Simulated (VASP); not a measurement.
# Ba3Na (I4/mmm) in VASP: single point with PBEsol

Aim: the single point of Ba3Na with PBEsol.

Program: VASP 6.6.1. These are calculated values, not measurements. Logs are shortened: lines on timing, memory, paths and dates and some standing lists are left out, and cuts for length are marked.

## Step 1: The cell of the first run

It takes space group I4/mmm (No. 139, tetragonal). The conventional cell has a = 5.978 Å, b = 5.978 Å, c = 12.528 Å, α = 90.00°, β = 90.00°, γ = 90.00°. Na (site symmetry 4/mmm) has 12 Ba at 4.23 to 4.33 Å within 5.5 Å. Ba (site symmetry -4m2) has 8 Ba at 4.23 to 4.33 Å and 4 Na at 4.33 Å within 5.5 Å. Within 5.5 Å of Ba (site symmetry 4/mmm) lie 4 Na at 4.23 Å and 8 Ba at 4.33 Å.

## Step 2: Single point, PBEsol (Cs replaced by Na, lengths x 0.947, strained)

File INCAR:

```
SYSTEM = Ba3Na
ALGO = Fast
EDIFF = 1E-7
ENCUT = 520
GGA = PS
ISIF = 2
ISMEAR = 0
LASPH = .TRUE.
LCHARG = .FALSE.
LREAL = .FALSE.
LWAVE = .FALSE.
NBANDS = 26
NELM = 60
PREC = Accurate
SIGMA = 0.1
```

File KPOINTS:

```
k-points
0
G
  10 10 10
  0 0 0
```

File POSCAR:

```
Ba3Na
1.0
   -2.9892037811      2.9892037811      6.2642476055
    2.9892037811     -2.9892037811      6.2642476055
    2.9892037811      2.9892037811     -6.2642476055
Na Ba
1 3
Direct
    0.0000000000      0.0000000000      0.0000000000
    0.7500000000      0.2500000000      0.5000000000
    0.2500000000      0.7500000000      0.5000000000
    0.5000000000      0.5000000000      0.0000000000
```

Potentials or basis: VASP PAW PBE potentials, release 64 (Na_pv, Ba_sv).

Run with:

```sh
$ cat potpaw_PBE.64/Na_pv/POTCAR potpaw_PBE.64/Ba_sv/POTCAR > POTCAR
$ mpirun -np 1 vasp_std > vasp.out
```

OUTCAR:

```text
SYSTEM = Ba3Na
   EDIFF = 1E-7
   ENCUT = 520
   GGA = PS
   ISIF = 2
   ISMEAR = 0
   LASPH = .TRUE.
   LREAL = .FALSE.
   NELM = 60
   PREC = Accurate

 ion  position               nearest neighbor table
   1  0.000  0.000  0.000-
   2  0.750  0.250  0.500-   3 4.23   3 4.23   3 4.23   3 4.23   4 4.33   4 4.33   4 4.33   4 4.33

   3  0.250  0.750  0.500-   2 4.23   2 4.23   2 4.23   2 4.23   4 4.33   4 4.33   4 4.33   4 4.33

   4  0.500  0.500  0.000-   3 4.33   2 4.33   2 4.33   3 4.33   2 4.33   3 4.33   3 4.33   2 4.33

  LATTYP: Found a body centered tetragonal cell.
 ALAT       =     5.9784075622
 C/A-ratio  =     2.0956241408

  Lattice vectors:

 A1 = (  -2.9892037811,   2.9892037811,   6.2642476055)
 A2 = (   2.9892037811,  -2.9892037811,   6.2642476055)
 A3 = (   2.9892037811,   2.9892037811,  -6.2642476055)

Analysis of symmetry for initial positions (statically):
=====================================================================
 Subroutine PRICEL returns:
 Original cell was already a primitive cell.

 Routine SETGRP: Setting up the symmetry group for a
 body centered tetragonal supercell.

 Subroutine GETGRP returns: Found 16 space group operations
 (whereof 16 operations were pure point group operations)
 out of a pool of 16 trial point group operations.

The static configuration has the point symmetry D_4h.

Analysis of symmetry for dynamics (positions and initial velocities):
=====================================================================
 Subroutine PRICEL returns:
 Original cell was already a primitive cell.

 Routine SETGRP: Setting up the symmetry group for a
 body centered tetragonal supercell.

 Subroutine GETGRP returns: Found 16 space group operations
 (whereof 16 operations were pure point group operations)
 out of a pool of 16 trial point group operations.

The dynamic configuration has the point symmetry D_4h.

 Subroutine INISYM returns: Found 16 space group operations
 (whereof 16 operations are pure point group operations),
 and found     1 'primitive' translations

----------------------------------------------------------------------------------------

                                     Primitive cell

  volume of cell :     223.8927

  direct lattice vectors                    reciprocal lattice vectors
    -2.989203781  2.989203781  6.264247605     0.000000000  0.167268623  0.079818045
     2.989203781 -2.989203781  6.264247605     0.167268623  0.000000000  0.079818045
     2.989203781  2.989203781 -6.264247605     0.167268623  0.167268623  0.000000000

  length of vectors
     7.557213544  7.557213544  7.557213544     0.185336755  0.185336755  0.236553555

  position of ions in fractional coordinates (direct lattice)
     0.000000000  0.000000000  0.000000000
     0.750000000  0.250000000  0.500000000
     0.250000000  0.750000000  0.500000000
     0.500000000  0.500000000  0.000000000

  ion indices of the primitive-cell ions
   primitive index   ion index
                 1           1
                 2           2
                 3           3
                 4           4

----------------------------------------------------------------------------------------

 KPOINTS: k-points

Automatic generation of k-mesh.
 Grid dimensions read from file:
 generate k-points for:   10   10   10

 Generating k-lattice:

  Cartesian coordinates                     Fractional coordinates (reciprocal lattice)
     0.000000000  0.016726862  0.007981805     0.100000000  0.000000000  0.000000000
     0.016726862  0.000000000  0.007981805     0.000000000  0.100000000  0.000000000
     0.016726862  0.016726862  0.000000000     0.000000000  0.000000000  0.100000000

  Length of vectors
     0.018533675  0.018533675  0.023655356

  Shift w.r.t. Gamma in fractional coordinates (k-lattice)
     0.000000000  0.000000000  0.000000000

 Subroutine IBZKPT returns following result:
 ===========================================

 Found    102 irreducible k-points:

 Following reciprocal coordinates:
            Coordinates               Weight
  0.000000  0.000000  0.000000      1.000000
  0.100000  0.000000  0.000000      8.000000
  0.200000  0.000000  0.000000      8.000000
  0.300000 -0.000000  0.000000      8.000000
  0.400000  0.000000  0.000000      8.000000
  0.500000  0.000000  0.000000      4.000000
[... 16 lines left out ...]
  0.300000  0.300000  0.000000      8.000000
  0.400000  0.300000  0.000000     16.000000
 [... further k-points ...]
   k-points           NKPTS =    102   k-points in BZ     NKDIM =    102   number of bands    NBANDS=     26
   number of dos      NEDOS =    301   number of ions     NIONS =      4
   total plane-waves  NPLWV = 175616
   dimension x,y,z NGX =    56 NGY =   56 NGZ =   56
   dimension x,y,z NGXF=   112 NGYF=  112 NGZF=  112
   ions per type =               1   3
   NGX,Y,Z   is equivalent  to a cutoff of  12.32, 12.32, 12.32 a.u.
   NGXF,Y,Z  is equivalent  to a cutoff of  24.64, 24.64, 24.64 a.u.
 SYSTEM =  Ba3Na
   PREC   = accura    normal or accurate (medium, high low for compatibility)
   ISTART =      0    job   : 0-new  1-cont  2-samecut
   ICHARG =      2    charge: 1-file 2-atom 10-const
   ISPIN  =      1    spin polarized calculation?
   LNONCOLLINEAR =      F non collinear calculations
   LSORBIT =      F    spin-orbit coupling
   LASPH  =      T    aspherical Exc in radial PAW
   ENCUT  =  520.0 eV  38.22 Ry    6.18 a.u.  14.05 14.05 14.05*2*pi/ulx,y,z
   NELM   =     60;   NELMIN=  2; NELMDL= -5     # of ELM steps
   EDIFF  = 0.1E-06   stopping-criterion for ELM
   LREAL  =      F    real-space projection
   EDIFFG = 0.1E-05   stopping-criterion for IOM
   NSW    =      0    number of steps for IOM
   IBRION =     -1    ionic relax: 0-MD 1-quasi-New 2-CG
   NFREE  =      0    steps in history (QN), initial steepest desc. (CG)
   ISIF   =      2    stress and relaxation
   ISYM   =      2    0-nonsym 1-usesym 2-fastsym
   POTIM  = 0.5000    time-step for ionic-motion
   TEBEG  =    0.0;   TEEND  =   0.0 temperature during run
   PSTRESS=    0.0 pullay stress
   NELECT =      37.0000    total number of electrons
   NUPDOWN=      -1.0000    fix difference up-down
   EMIN   =  10.00;   EMAX   =-10.00  energy-range for DOS
   EFERMI =   0.00;   METHOD = LEGACY
   ISMEAR =     0;   SIGMA  =   0.10  broadening in eV -4-tet -1-fermi 0-gaus
   EFERMI_NEDOS =   21; number of points for ismear=-14 and -15
   IALGO  =     68    algorithm
   IMIX   =      4    mixing-type and parameters
     AMIX     =   0.40;   BMIX     =  1.00
     AMIX_MAG =   1.60;   BMIX_MAG =  1.00
  volume/ion in A,a.u.               =      55.97       377.73
  Fermi-wavevector in a.u.,A,eV,Ry     =   0.898384  1.697700 10.981182  0.807094
  Thomas-Fermi vector in A             =   2.021087
   LORBIT       =      0    0 simple, 1 ext, 2 COOP (PROOUT), +10 PAW based schemes
   GGA     = PS    functional components
   LHFCALC =     F    Hartree Fock is set to
   AEXX    =    0.0000 exact exchange contribution
   IVDW    =     0    specifies the selected vdW correction
   LEPSILON=     F    determine dielectric tensor
   LRPA    =     F    only Hartree local field effects (RPA)
 non-spin polarized calculation
 RMM-DIIS sequential band-by-band and
 Gauss-broadening in eV      SIGMA  =   0.10
  energy-cutoff  :      520.00
  volume of cell :      223.89
 maximum number of plane-waves:      6062
   NGX = 29   NGY = 29   NGZ = 29

 number of electron      37.0000004 magnetization

 Free energy of the ion-electron system (eV)
  ---------------------------------------------------
  ext. energy  EPLUGINS =         0.00000000
  ---------------------------------------------------
  free energy    TOTEN  =        -7.57455338 eV

  energy without entropy =       -7.54775771  energy(sigma->0) =       -7.56115554

 E-fermi :   1.3839     XC(G=0):  -7.3666

 val. band max:        1.3812066040   @ k =  -0.2000  -0.4000   0.2000
 cond. band min:       1.3874574755   @ k =  -0.2000   0.2000   0.0000
 fundamental gap:      0.0062508715
 Fermi energy:         1.3839484310

 k-point     1 :       0.0000    0.0000    0.0000
  band No.  band energies     occupation
      1     -27.5916      2.00000
      2     -27.5351      2.00000
      3     -27.5084      2.00000
      4     -22.9052      2.00000
      5     -22.9052      2.00000
      6     -22.8950      2.00000
[... 18 lines left out ...]
     25       3.2046      0.00000
     26       3.8689      0.00000

 k-point     2 :       0.1000    0.0000    0.0000
  band No.  band energies     occupation
      1     -27.5899      2.00000
      2     -27.5355      2.00000
      3     -27.5097      2.00000
      4     -22.9052      2.00000
      5     -22.9052      2.00000
      6     -22.8950      2.00000
[... 18 lines left out ...]
     25       3.0859      0.00000
     26       3.9633      0.00000

 k-point     3 :       0.2000    0.0000    0.0000
  band No.  band energies     occupation
      1     -27.5854      2.00000
      2     -27.5362      2.00000
      3     -27.5135      2.00000
      4     -22.9052      2.00000
      5     -22.9052      2.00000
      6     -22.8949      2.00000
[... 18 lines left out ...]
     25       2.8641      0.00000
     26       3.8071      0.00000

 k-point     4 :       0.3000   -0.0000    0.0000
  band No.  band energies     occupation
      1     -27.5791      2.00000
      2     -27.5368      2.00000
      3     -27.5191      2.00000
      4     -22.9052      2.00000
      5     -22.9051      2.00000
      6     -22.8949      2.00000
[... 18 lines left out ...]
     25       2.6947      0.00000
     26       3.4825      0.00000

 k-point     5 :       0.4000    0.0000    0.0000
  band No.  band energies     occupation
      1     -27.5731      2.00000
      2     -27.5363      2.00000
      3     -27.5255      2.00000
      4     -22.9052      2.00000
      5     -22.9051      2.00000
      6     -22.8949      2.00000
[... 18 lines left out ...]
     25       2.7858      0.00000
     26       3.1983      0.00000

 k-point     6 :       0.5000    0.0000    0.0000
  band No.  band energies     occupation
      1     -27.5706      2.00000
      2     -27.5350      2.00000
      3     -27.5294      2.00000
      4     -22.9052      2.00000
      5     -22.9051      2.00000
      6     -22.8949      2.00000
[... 427 lines left out ...]
 k-point    21 :      -0.3000    0.2000   -0.0000
  band No.  band energies     occupation
      1     -27.5776      2.00000
      2     -27.5350      2.00000
      3     -27.5223      2.00000
      4     -22.9052      2.00000
      5     -22.9052      2.00000
      6     -22.8949      2.00000
[... 18 lines left out ...]
     25       2.7656      0.00000
     26       3.7169      0.00000

 k-point    22 :      -0.2000    0.2000    0.0000
  band No.  band energies     occupation
      1     -27.5823      2.00000
      2     -27.5350      2.00000
      3     -27.5175      2.00000
      4     -22.9052      2.00000
      5     -22.9052      2.00000
      6     -22.8950      2.00000
[... 18 lines left out ...]
     25       2.6281      0.00000
     26       4.0087      0.00000

 k-point    23 :       0.3000    0.3000    0.0000
  band No.  band energies     occupation
      1     -27.5687      2.00000
      2     -27.5402      2.00000
      3     -27.5257      2.00000
      4     -22.9052      2.00000
      5     -22.9052      2.00000
      6     -22.8949      2.00000
[... 18 lines left out ...]
     25       2.9236      0.00000
     26       3.7340      0.00000

 k-point    24 :       0.4000    0.3000    0.0000
  band No.  band energies     occupation
      1     -27.5664      2.00000
      2     -27.5385      2.00000
      3     -27.5297      2.00000
      4     -22.9052      2.00000
      5     -22.9052      2.00000
      6     -22.8949      2.00000
[... 18 lines left out ...]
     25       2.9784      0.00000
     26       3.2795      0.00000

 [... further k-points ...]
[... 5 lines left out ...]
  --------------------------------------------------------------------------------------
  -------------------------------------------------------------------------------------
  Total       -0.2404708     -0.2404708     -0.0072739      0.0000000     -0.0000000      0.0000000
  in kB       -1.7208103     -1.7208103     -0.0520521      0.0000000     -0.0000000      0.0000000
  external PRESSURE =      -1.1645575 kB  Pullay stress =       0.0000000 kB

 VOLUME and BASIS-vectors are now :
 -----------------------------------------------------------------------------
  energy-cutoff  :      520.00
  volume of cell :      223.89
      direct lattice vectors                 reciprocal lattice vectors
    -2.989203781  2.989203781  6.264247605     0.000000000  0.167268623  0.079818045
     2.989203781 -2.989203781  6.264247605     0.167268623  0.000000000  0.079818045
     2.989203781  2.989203781 -6.264247605     0.167268623  0.167268623  0.000000000

 POSITION                                       TOTAL-FORCE (eV/Angst)
 -----------------------------------------------------------------------------------
      0.00000      0.00000      0.00000         0.000000      0.000000      0.000000
      0.00000      2.98920      3.13212        -0.000000      0.000000      0.000000
      2.98920      0.00000      3.13212         0.000000     -0.000000     -0.000000
      0.00000      0.00000      6.26425         0.000000      0.000000      0.000000
 -----------------------------------------------------------------------------------
    total drift:                               -0.000000     -0.000000      0.000000

  FREE ENERGIE OF THE ION-ELECTRON SYSTEM (eV)
  ---------------------------------------------------
  free  energy   TOTEN  =        -7.5745533753 eV

  energy  without entropy=       -7.5477577125  energy(sigma->0) =       -7.56115554
```

Run time: 31 min. Hardware: 1 thread of Oxide Virtual Turin-like, shared host; peak memory 0.7 GiB.

What came out:

* Free energy: -7.5746 eV
* Pressure: -0.1 GPa
* Band gap on the k mesh: zero (an odd number of electrons rules out a gap without spin polarisation)

Caveat: the cell differs from its parent crystal (Cs replaced by Na, lengths x 0.947, strained); the PAW data sets were made with another functional, which shifts forces and pressure a little; spin-orbit coupling is left out, which moves the levels of the heavy elements.
